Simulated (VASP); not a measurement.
# IrPt3: single point with PBE

IrPt3:

```xyz
4
Lattice="3.7474 0.0000 0.0000 0.0000 3.7474 0.0000 0.0000 0.0000 4.0433" Properties=species:S:1:pos:R:3 pbc="T T T"
Ir    0.0000    0.0000    0.0000
Pt    0.0000    1.8737    2.0216
Pt    1.8737    0.0000    2.0216
Pt    1.8737    1.8737    0.0000
```

The cell comes from a database or a generator and needn't be the stable form of this composition.

The cell isn't the ideal one: strain -0.050 along x and y, +0.025 along z, atoms carried along.

```yaml
Program: VASP 6.6.1
Task: single point
Functional: PBE
Potentials_or_basis: VASP PAW PBE potentials, release 64 (Ir, Pt)
Cutoff: 520 eV
k_mesh: 12 × 12 × 12
Occupations: gaussian, width 0.15 eV
Spin: no spin polarisation
Dipole_correction: no
Further_INCAR_settings: ALGO = Fast; EDIFF = 1e-06; NBANDS = 28
```

```
Pressure               : 26.8 GPa
Band gap on the k mesh : none (metal or under the smearing width)
```

Stress tensor (GPa, compression positive):
```
32.13  0.00  0.00
 0.00 32.13  0.00
 0.00  0.00 16.23
```

Levels at points of the mesh, in eV from the Fermi level:
```
           k point  band 16  band 17  band 18  band 19  band 20  band 21  band 22  band 23  band 24  band 25
(0.00, 0.00, 0.00)     0.31     0.49     0.65     0.84     0.92     0.92     1.66     2.18     2.18     8.41
(0.50, 0.00, 0.00)    -2.24    -2.00    -1.65    -1.37    -0.75     0.15     0.85     6.81     7.32     8.12
(0.50, 0.50, 0.00)    -1.88    -1.87    -1.83    -1.21    -1.21     2.39     2.39     2.99     3.12    10.12
(0.00, 0.00, 0.50)    -1.92    -1.67    -1.67    -0.80    -0.09     0.84     1.65     8.31     8.50     8.50
(0.50, 0.00, 0.50)    -2.26    -2.22    -2.07    -1.65    -1.61     1.63     1.63     2.13     2.36    11.59
(0.50, 0.50, 0.50)    -0.70    -0.33    -0.10    -0.10     0.20     0.46     0.46     0.56     0.74     6.48
```

Run time: 2.3 min on 1 thread of AMD EPYC 9R45 96-Core Processor (Zen 5), with other jobs on the host, peak memory 0.35 GiB.

Caveat: so large a pressure means that the cell lies far from this level's equilibrium, or that cutoff or potentials fall short. Spin-orbit coupling is left out, which matters for the levels of Ir, Pt.
